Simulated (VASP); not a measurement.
# ZnSiAsN with vdW-DF-cx: from relaxation to properties

Wanted: the relaxed cell of ZnSiAsN and its properties. The steps: rough relaxation of the start cell, full relaxation (vdW-DF-cx), density, ELF and potential (vdW-DF-cx), band structure (vdW-DF-cx), total and projected DOS (vdW-DF-cx), independent-particle dielectric function (vdW-DF-cx) and self-consistent run (vdW-DF-cx) with a changed input. The cell is invented: it takes the structure of a Materials Project entry for ZnSiAs2 (space group 160 there), with some of its atoms replaced by other elements, volume scaled by an estimate. It may not be a known or stable phase. The atoms of the start are displaced at random from the sites of a R3m cell.

Main program and level: VASP 6.6.1; vdW-DF-cx; plane waves and PAW (As, Zn, Si, N); invented cell.

Report form: the programs' logs are mostly left out.

### 1. Set-up

Before any relaxation, the start is as follows. The structure is triclinic, space group P1 (No. 1). Conventional cell: a = 3.783 Å, b = 3.783 Å, c = 6.504 Å, α = 73.09°, β = 73.09°, γ = 60.00°. Nearest to As lie 3 Si at 2.36 to 2.40 Å and 1 Zn at 2.40 Å. Zn has 3 N at 2.23 to 2.28 Å and 1 As at 2.40 Å nearest. Nearest to Si lie 1 N at 2.18 Å and 3 As at 2.36 to 2.40 Å. N has 1 Si at 2.18 Å and 3 Zn at 2.23 to 2.28 Å nearest. It derives from ZnSiAs2. It takes the structure of a Materials Project entry for ZnSiAs2 (space group 160 there), with some of its atoms replaced by other elements, volume scaled by an estimate. Farther neighbours and most contacts between anions are not listed.

Structure file:

```
As Zn Si N
1.0
     1.89171    1.09218    6.12636
    -1.89171    1.09218    6.12636
     0.00000   -2.18436    6.12636
As Zn Si N
1 1 1 1
Direct
  0.49771 0.49722 0.49883
  0.37288 0.36080 0.36826
  0.88785 0.88170 0.87869
  0.99692 0.00070 0.00632
```

### 2. Rough relaxation of the start cell

The start is only an estimate, so a cheap relaxation brings it near a minimum before any careful run. vdW-DF-cx takes its exchange from the same plasmon model as its correlation. LUSE_VDW switches on a nonlocal correlation term for dispersion.

Contents of INCAR:

```
SYSTEM = ZnSiAsN
PREC = Normal
ENCUT = 520
EDIFF = 1E-05
NELM = 60
ISMEAR = 0
SIGMA = 0.05
LREAL = .FALSE.
ALGO = Fast
GGA = CX
AGGAC = 0
LUSE_VDW = .TRUE.
LASPH = .TRUE.
NBANDS = 19
LORBIT = 11
LWAVE = .FALSE.
LCHARG = .FALSE.
KPAR = 2
IBRION = 2
NSW = 40
ISIF = 3
EDIFFG = -0.04
```

Contents of POSCAR:

```
ZnSiAsN
1.0
    1.8917090000      1.0921790000      6.1263640000
   -1.8917090000      1.0921790000      6.1263640000
    0.0000000000     -2.1843580000      6.1263640000
As Zn Si N
1 1 1 1
Direct
    0.4977060000      0.4972230000      0.4988300000
    0.3728810000      0.3607990000      0.3682560000
    0.8878490000      0.8817030000      0.8786940000
   -0.0030780000      0.0007020000      0.0063180000
```

Contents of KPOINTS:

```
Automatic mesh
0
Gamma
5 5 5
0 0 0
```

Potentials, in the order of the species: As, Zn, Si and N (PBE family, release 64).

Launch:

```bash
$ mpirun -np 2 vasp_std
```

Run time: 17 min. Hardware: 2 MPI ranks of AMD EPYC 7R43, shared host; peak memory 1 GiB.

The run was stopped at its time limit, by a STOPCAR file.

By then 11 ionic steps had been finished.

The next step goes on from the cell that it reached.

### 3. Full relaxation (vdW-DF-cx)

Properties are meant for the cell that this level of theory prefers, so cell and atoms are relaxed first (ISIF = 3) until forces and stress are small; EDIFFG sets the threshold.

Contents of INCAR:

```
SYSTEM = ZnSiAsN
PREC = Accurate
ENCUT = 520
EDIFF = 1E-06
NELM = 100
ISMEAR = 0
SIGMA = 0.05
LREAL = .FALSE.
ALGO = Normal
GGA = CX
AGGAC = 0
LUSE_VDW = .TRUE.
LASPH = .TRUE.
NBANDS = 19
LORBIT = 11
LWAVE = .FALSE.
LCHARG = .FALSE.
KPAR = 2
IBRION = 2
NSW = 60
ISIF = 3
EDIFFG = -0.01
```

Contents of POSCAR:

```
ZnSiAsN
1.0
    1.7715124255      1.0283906674      5.8560384210
   -1.7721819513      1.0275168053      5.8564074024
   -0.0010899391     -2.0393720391      5.8531448218
As Zn Si N
1 1 1 1
Direct
    0.5019469234      0.4993156432      0.4987850130
    0.3604078336      0.3514515877      0.3585734123
    0.8987070613      0.8966588045      0.8971079207
    0.9942961817      0.9930009647      0.9976316540
```

Contents of KPOINTS:

```
Automatic mesh
0
Gamma
7 7 7
0 0 0
```

Launch:

```bash
$ mpirun -np 2 vasp_std
```

The job ended after 41 min (2 MPI ranks; peak memory 2 GiB; 82 min of CPU time).

The gap is read on the k-mesh alone, so it is an upper bound where the band edges lie off the mesh, and a coarse mesh can show a gap where there is none. The PAW data sets were made with PBE, which is usual practice but a small mismatch for other functionals.

The steps of the relaxation:

```tsv
step	energy less that of the first step (eV)	largest force (eV/Å)	pressure (GPa)	volume (Å³)
1	0.0000	0.2029	0.47	63.64
2	-0.0015	0.1630	-0.23	64.07
3	-0.0018	0.0609	-0.01	63.95
4	-0.0021	0.1129	-0.29	64.06
5	-0.0023	0.0676	-0.21	64.03
6	-0.0025	0.0116	0.07	63.92
7	-0.0025	0.0120	0.02	63.94
8	-0.0025	0.0129	0.00	63.95
9	-0.0025	0.0156	0.01	63.96
10	-0.0025	0.0160	-0.02	63.97
11	-0.0025	0.0091	0.01	63.97
```

```tsv
cell as run	before	after	change
a (Å)	6.204	6.234	+0.5 %
b (Å)	6.204	6.236	+0.5 %
c (Å)	6.198	6.231	+0.5 %
α (°)	33.18	33.00	-0.5 %
β (°)	33.20	33.01	-0.6 %
γ (°)	33.19	33.00	-0.6 %
volume (Å³/atom)	15.91	15.99	+0.5 %
```

The relaxed structure:

```xyz
4
Lattice="1.7690 1.0265 5.8893 -1.7727 1.0263 5.8905 -0.0021 -2.0407 5.8876" Properties=species:S:1:pos:R:3 pbc="T T T"
As    0.0012    0.0081    8.8342
Zn    0.0073   -0.0017    6.2985
Si   -0.0002    0.0112   15.8644
N     0.0023    0.0071   17.5758
```

This step gave:

```
electrons                              : 26
bands                                  : 19
irreducible k-points                   : 172
symmetry operations                    : 1
free energy (TOTEN)                    : -13.65 eV
Fermi energy                           : 4.682 eV
pressure                               : 0.005112 GPa
metallic, judged on the points sampled : no
valence top at k                       : 0, 0, 0
conduction bottom at k                 : 0, 0, 0
least direct gap at k                  : 0, 0, 0
SCF cycles over all ionic steps        : 66
gap on the k-mesh                      : 0.6471 eV
least direct gap on the k-mesh         : 0.6471 eV
```

It ends with a largest force of 0.009 eV/Å and a pressure of 0.01 GPa.

### 4. Density, ELF and potential (vdW-DF-cx)

A single point on the relaxed cell gives a clean self-consistent state, with density, ELF and potential written out.

Edit INCAR of step 3 so:

```diff
@@ -16,7 +16,5 @@
 LWAVE = .FALSE.
-LCHARG = .FALSE.
-KPAR = 2
-IBRION = 2
-NSW = 60
-ISIF = 3
-EDIFFG = -0.01
+LCHARG = .TRUE.
+ISIF = 2
+LELF = .TRUE.
+LVHAR = .TRUE.
```

Contents of POSCAR:

```
ZnSiAsN
1.0
    3.0669117700     -1.7709199100      0.0000000000
    3.0669117700      1.7709199100      0.0000000000
   -2.0522288400      0.0000000000      5.8891471700
As Zn Si N
1 1 1 1
Direct
    0.5006410850      0.5006410850      0.4999163890
    0.6427603320      0.6427603320      0.9304868180
    0.1024551410      0.1024551410      0.3061597380
    0.0047254170      0.0047254170      0.0155540540
```

Contents of KPOINTS:

```
Automatic mesh
0
Gamma
7 7 4
0 0 0
```

The cell reached was symmetrised within 0.01 Å before this step, which raises the operations from 1 to 2, which the run then keeps.

Launch:

```bash
$ mpirun -np 2 vasp_std
```

It took 82 s on 2 MPI ranks; peak memory 0.62 GiB; 2.7 min of CPU time.

Numbers from this step:

```yaml
scf_cycles: 14
bands: 20
irreducible_k_points: 60
symmetry_operations: 2
fermi_energy: 4.704 eV
pressure: -0.009422 GPa
gap_on_the_k_mesh: 0.6469 eV
least_direct_gap_on_the_k_mesh: 0.6469 eV
```

Valence electrons inside each PAW sphere by angular momentum. Sphere charges, by row:

```tsv
atom	s (e)	p (e)	d (e)	tot (e)
As1	1.219	1.652	0.049	2.921
Zn2	0.497	0.443	9.807	10.75
Si3	0.735	0.914	0	1.649
N4	1.237	2.449	0	3.686
```

Valence density in the ac plane at fractional y = 0.005, with atoms of N within 0.2 Å of it. It is the smooth field of the valence electrons, not physical close to the nuclei.

Ten steps, logarithmic in the rise over the least value, from '_' (0.0 e/Å³) to '@' (3.7 e/Å³), each cell a mean:
```
@@%%##++==--------==++##%%@@
%%##**==------------++**##%%
**++==--::::::::::--==++****
----::::..::::..::::::----==
::....................::::::
__________..________________
________....________________
______........______________
__..............____________
....::::::::::..............
::::--------::::::..........
------====----::::::::::::::
--============----::::::----
==++++++++====----::::----==
++++++++++++==----::::----==
====--========----::::--====
==::..--======--::::::--====
==----======--::::::::--====
++++++++====--::....::--==++
**##****==--::......::--==++
##%%##**++--::::..::--==++**
@@@@%%**++----::::--==++##%%
@@@@%%##++==--------==**%%@@
@@@@%%**++==------==++##%%@@
```
Columns run along a (3.5 Å), rows up along c (6.2 Å). Atoms in or near the plane, at fractional coordinates: N at (0.00, 0.02).

ELF in the ac plane at fractional y = 0.005, with atoms of N within 0.2 Å of it. It is the smooth field of the valence electrons, not physical close to the nuclei.

Ten even steps from '_' (0.02) to '@' (0.86), each cell a mean:
```
##%%@@##--........--##@@@@##
@@@@%%++::........--##@@@@@@
@@%%**--..........--**%%@@@@
++==::..............--++****
::..______....______..::::::
__________..________________
________......______________
______..::::..______________
____..::::::..______________
__..::----::::..____________
..::--====--::..............
::--==++++==--::....::::....
==++**##****==----::::::::--
****######**++==--------==++
**************++==----==++**
++==--====****++--::--==++**
::......--==++==::::::==++==
--::::::--====::....::--====
######**++==::..____..--==**
@@@@@@%%**==::______..==**%%
@@@@@@%%**==..____..::++##@@
%%%%@@%%**--........==##%%%%
--++%%%%**--......::++%%%%**
::++%%%%++::......::**@@%%==
```
Columns run along a (3.5 Å), rows up along c (6.2 Å). Atoms in or near the plane, at fractional coordinates: N at (0.00, 0.02).

Electrostatic potential energy in the ac plane at fractional y = 0.005, with atoms of N within 0.2 Å of it. With pseudopotentials it is smooth inside the atoms' cores, unlike the true potential.

Values in eV, 24 rows by 14 columns, each cell a mean:
```
-47 -36 -11   0   1  -1  -2  -2  -1   1   0  -7 -32 -47
-22  -9   0   2   1  -1  -1  -1   0   1   1  -2 -13 -24
 -1   1   3   2   1   0  -1   0   1   2   3   2   0  -2
  4   4   3   3   2   1   1   2   2   3   4   4   4   3
  4   4   4   3   2   2   2   3   3   4   4   4   4   4
  4   4   4   3   3   3   3   3   3   4   4   4   4   4
  4   4   3   3   3   3   3   3   3   4   4   4   4   4
  3   3   3   3   3   3   3   3   3   3   4   4   4   4
  3   3   3   3   2   2   3   3   3   3   3   3   3   3
  3   2   2   2   2   2   2   2   3   3   3   3   3   3
  2   2   1   1   0   1   1   2   2   2   2   2   2   2
  1   0  -1  -2  -1  -1   0   1   2   2   2   2   2   2
 -1  -4  -6  -7  -6  -4  -2   0   1   1   1   1   1   0
 -6 -12 -18 -21 -15  -8  -4  -1   1   1   1   1   0  -2
-15 -33 -48 -49 -33 -15  -6  -1   1   1   1   1  -1  -5
-39 -56 -57 -57 -49 -22  -7  -1   1   1   1  -1  -4 -12
-52 -57 -57 -57 -47 -19  -6  -1   1   1   1  -2  -7 -20
-53 -57 -57 -55 -33 -12  -4   0   1   2   1  -2  -8 -22
-36 -47 -45 -29 -12  -5  -1   1   2   2   1  -2  -6 -15
-15 -20 -17  -9  -4  -1   1   2   2   2   1  -1  -4  -8
-13 -14 -10  -4  -1   1   2   2   2   2   2   0  -2  -6
-45 -44 -25  -5   0   2   1   1   1   1   2   0  -7 -27
-44 -49 -36  -6   0   1   0   0   0   1   1  -3 -24 -47
-35 -47 -31  -4   0   0  -1  -1  -1   1   0  -8 -37 -46
```
Columns run along a (3.5 Å; values clipped at the 3rd and 97th percentile), rows up along c (6.2 Å). Atoms in or near the plane, at fractional coordinates: N at (0.00, 0.02).

The pressure is -0.01 GPa and the largest force 0.009 eV/Å.

### 5. Band structure (vdW-DF-cx)

Levels along the symmetry lines show where the bands peak and cross; KPOINTS_OPT computes them in the converged potential.

Edit INCAR of step 4 so:

```diff
@@ -13,8 +13,6 @@
 LASPH = .TRUE.
-NBANDS = 19
+NBANDS = 27
 LORBIT = 11
 LWAVE = .FALSE.
-LCHARG = .TRUE.
-ISIF = 2
-LELF = .TRUE.
-LVHAR = .TRUE.
+LCHARG = .FALSE.
+KPAR = 2
```

POSCAR is that of step 4.

KPOINTS is that of step 4.

Contents of KPOINTS_OPT:

```
Line mode
16
Line-mode
Reciprocal
  0.00000000   0.00000000   0.00000000 GAMMA
 -0.50000000  -0.50000000   0.00000000 Y

 -0.50000000  -0.50000000   0.00000000 Y
 -0.53002074  -0.53002074   0.18551264 F

 -0.53002074  -0.53002074   0.18551264 F
 -0.50000000  -0.50000000   0.50000000 L

 -0.50000000  -0.50000000   0.50000000 L
 -0.68677627  -0.31322373   0.50000000 I

 -0.31322373   0.31322373   0.50000000 I1
  0.00000000   0.00000000   0.50000000 Z

  0.00000000   0.00000000   0.50000000 Z
 -0.46997926  -0.46997926   0.81448736 F1

 -0.50000000  -0.50000000   0.00000000 Y
 -0.65652194  -0.34347806   0.00000000 X1

 -0.34347806   0.34347806   0.00000000 X
  0.00000000   0.00000000   0.00000000 GAMMA

  0.00000000   0.00000000   0.00000000 GAMMA
 -0.50000000   0.00000000   0.00000000 N

 -0.50000000   0.00000000   0.50000000 M
  0.00000000   0.00000000   0.00000000 GAMMA
```

Launch:

```bash
$ mpirun -np 2 vasp_std
```

The job ended after 2.7 min (2 MPI ranks; peak memory 0.89 GiB; 5.3 min of CPU time).

Within 0.02 Å the cell has space group R3m; at a tight tolerance a small distortion makes it Cm. Spin-orbit coupling is off here; it would split degenerate levels, and where the valence top consists of them it lifts As p states by about 0.1 eV.

Numbers from this step:

* bands: 27
* Fermi energy: 4.749 eV
* pressure: -0.01567 GPa
* least gap on mesh and path: 0.6469 eV
* least direct gap on mesh and path: 0.6469 eV

Electronic bands along the path, in eV, zero at the valence-band top; v1 is the highest filled band, c1 the lowest empty one:

```tsv
point	v4	v3	v2	v1	c1	c2	c3	c4
Γ	-1.61	-1.61	0.00	0.00	0.65	2.96	4.02	4.02
0.53 of the way	-3.48	-2.60	-1.54	-0.84	2.10	2.42	4.67	5.61
Y	-3.63	-3.25	-1.30	-1.25	1.19	1.50	3.17	5.54
0.47 of the way	-3.65	-3.23	-1.39	-1.33	1.22	1.57	3.30	5.59
F	-3.71	-3.17	-1.81	-1.41	1.33	1.81	3.75	5.75
0.53 of the way	-3.96	-3.02	-2.85	-1.67	1.58	2.52	4.96	5.51
L	-3.96	-3.41	-2.93	-1.79	1.64	2.99	4.83	5.89
0.47 of the way	-4.32	-3.73	-3.30	-2.20	3.08	3.72	4.67	5.63
I	-4.47	-3.74	-3.29	-1.76	2.52	3.07	4.97	6.55
jump to I1	-4.47	-3.74	-3.29	-1.76	2.52	3.07	4.97	6.55
0.47 of the way	-3.48	-3.21	-1.80	-1.59	3.08	3.36	4.38	4.98
Z	-1.49	-1.49	-0.25	-0.25	2.27	3.51	4.16	4.17
0.53 of the way	-3.51	-2.45	-1.96	-0.90	2.10	3.56	4.11	5.71
F1	-3.71	-3.17	-1.81	-1.41	1.33	1.81	3.75	5.75
jump to Y	-3.63	-3.25	-1.30	-1.25	1.19	1.50	3.17	5.54
0.53 of the way	-4.24	-3.48	-2.52	-1.40	1.71	3.29	3.93	4.62
X1	-4.53	-3.68	-3.40	-1.80	2.47	3.44	4.76	6.39
jump to X	-4.53	-3.68	-3.40	-1.80	2.47	3.44	4.76	6.39
0.47 of the way	-4.20	-3.03	-2.52	-1.32	3.01	4.19	4.52	4.92
Γ	-1.61	-1.61	0.00	0.00	0.65	2.96	4.02	4.02
0.47 of the way	-3.06	-2.28	-1.77	-0.96	2.26	2.70	5.02	5.78
N	-3.95	-3.41	-2.93	-1.79	1.64	2.99	4.84	5.88
jump to M	-3.63	-3.25	-1.30	-1.24	1.18	1.50	3.16	5.54
0.47 of the way	-3.48	-2.60	-1.54	-0.84	2.11	2.42	4.65	5.61
Γ	-1.61	-1.61	0.00	0.00	0.65	2.96	4.02	4.02
```

Of the projections kept (As, Zn, Si, N), the largest for each band there, as a share of the weight inside these atoms' spheres; weight between the spheres isn't counted:

```tsv
point	v4	v3	v2	v1	c1	c2	c3	c4
Γ	N 0.49	N 0.49	As 0.60	As 0.60	Zn 0.47	As 0.51	Si 0.55	Si 0.55
Y	N 0.57	N 0.32	N 0.45	As 0.46	Zn 0.30	Si 0.45	Zn 0.66	Si 0.45
F	N 0.55	N 0.32	As 0.45	N 0.43	Si 0.30	As 0.39	Zn 0.58	Si 0.44
L	N 0.45	As 0.54	N 0.33	N 0.40	Si 0.40	N 0.42	Zn 0.68	N 0.48
I	Zn 0.35	N 0.47	N 0.54	As 0.48	Si 0.30	As 0.32	N 0.41	Si 0.32
I1	Zn 0.35	N 0.47	N 0.54	As 0.48	Si 0.30	As 0.32	N 0.41	Si 0.32
```

The path finds the gap of the mesh within 0.02 eV, so the mesh comes close to both band edges.

### 6. Total and projected DOS (vdW-DF-cx)

A density of states needs more k-points than a total energy, and tetrahedra (ISMEAR = -5) or a smearing that fits the mesh; LORBIT projects the states on the PAW spheres. The mesh is finer than in the run before.

Edit INCAR of step 5 so:

```diff
@@ -5,3 +5,3 @@
 NELM = 100
-ISMEAR = 0
+ISMEAR = -5
 SIGMA = 0.05
@@ -18 +18,2 @@
 KPAR = 2
+NEDOS = 2001
```

POSCAR is that of step 5.

Contents of KPOINTS:

```
Automatic mesh
0
Gamma
11 11 6
0 0 0
```

Launch:

```bash
$ mpirun -np 2 vasp_std
```

The job ended after 4 min (2 MPI ranks; peak memory 1.3 GiB).

Numbers from this step:

| Item | Value |
| --- | --- |
| irreducible k-points | 204 |
| free energy (TOTEN) | -13.66 eV |
| Fermi energy | 4.483 eV |
| pressure | -0.02728 GPa |
| gap on the k-mesh | 0.6493 eV |
| least direct gap on the k-mesh | 0.6493 eV |

(Continued in part 2 of 2.)

[Lines on the potential files, build, host, timing and source positions are cut from VASP's logs without a mark.]

[Logs are printed without paths, hosts, clocks, repeated set-up lines and the standing remarks that a program may print on its own settings, such as how far it seeks lower states.]

[Hosts, paths, dates, database ids (printed as entryN), source tags and the programs' standing remarks are cut or masked in the printed files.]

[A measured line is paired with the nearest computed mode of its activity, which favours agreement.]

[In band tables of VASP the shares of atoms and orbitals are scaled to a sum of 1 inside the atoms' spheres.]
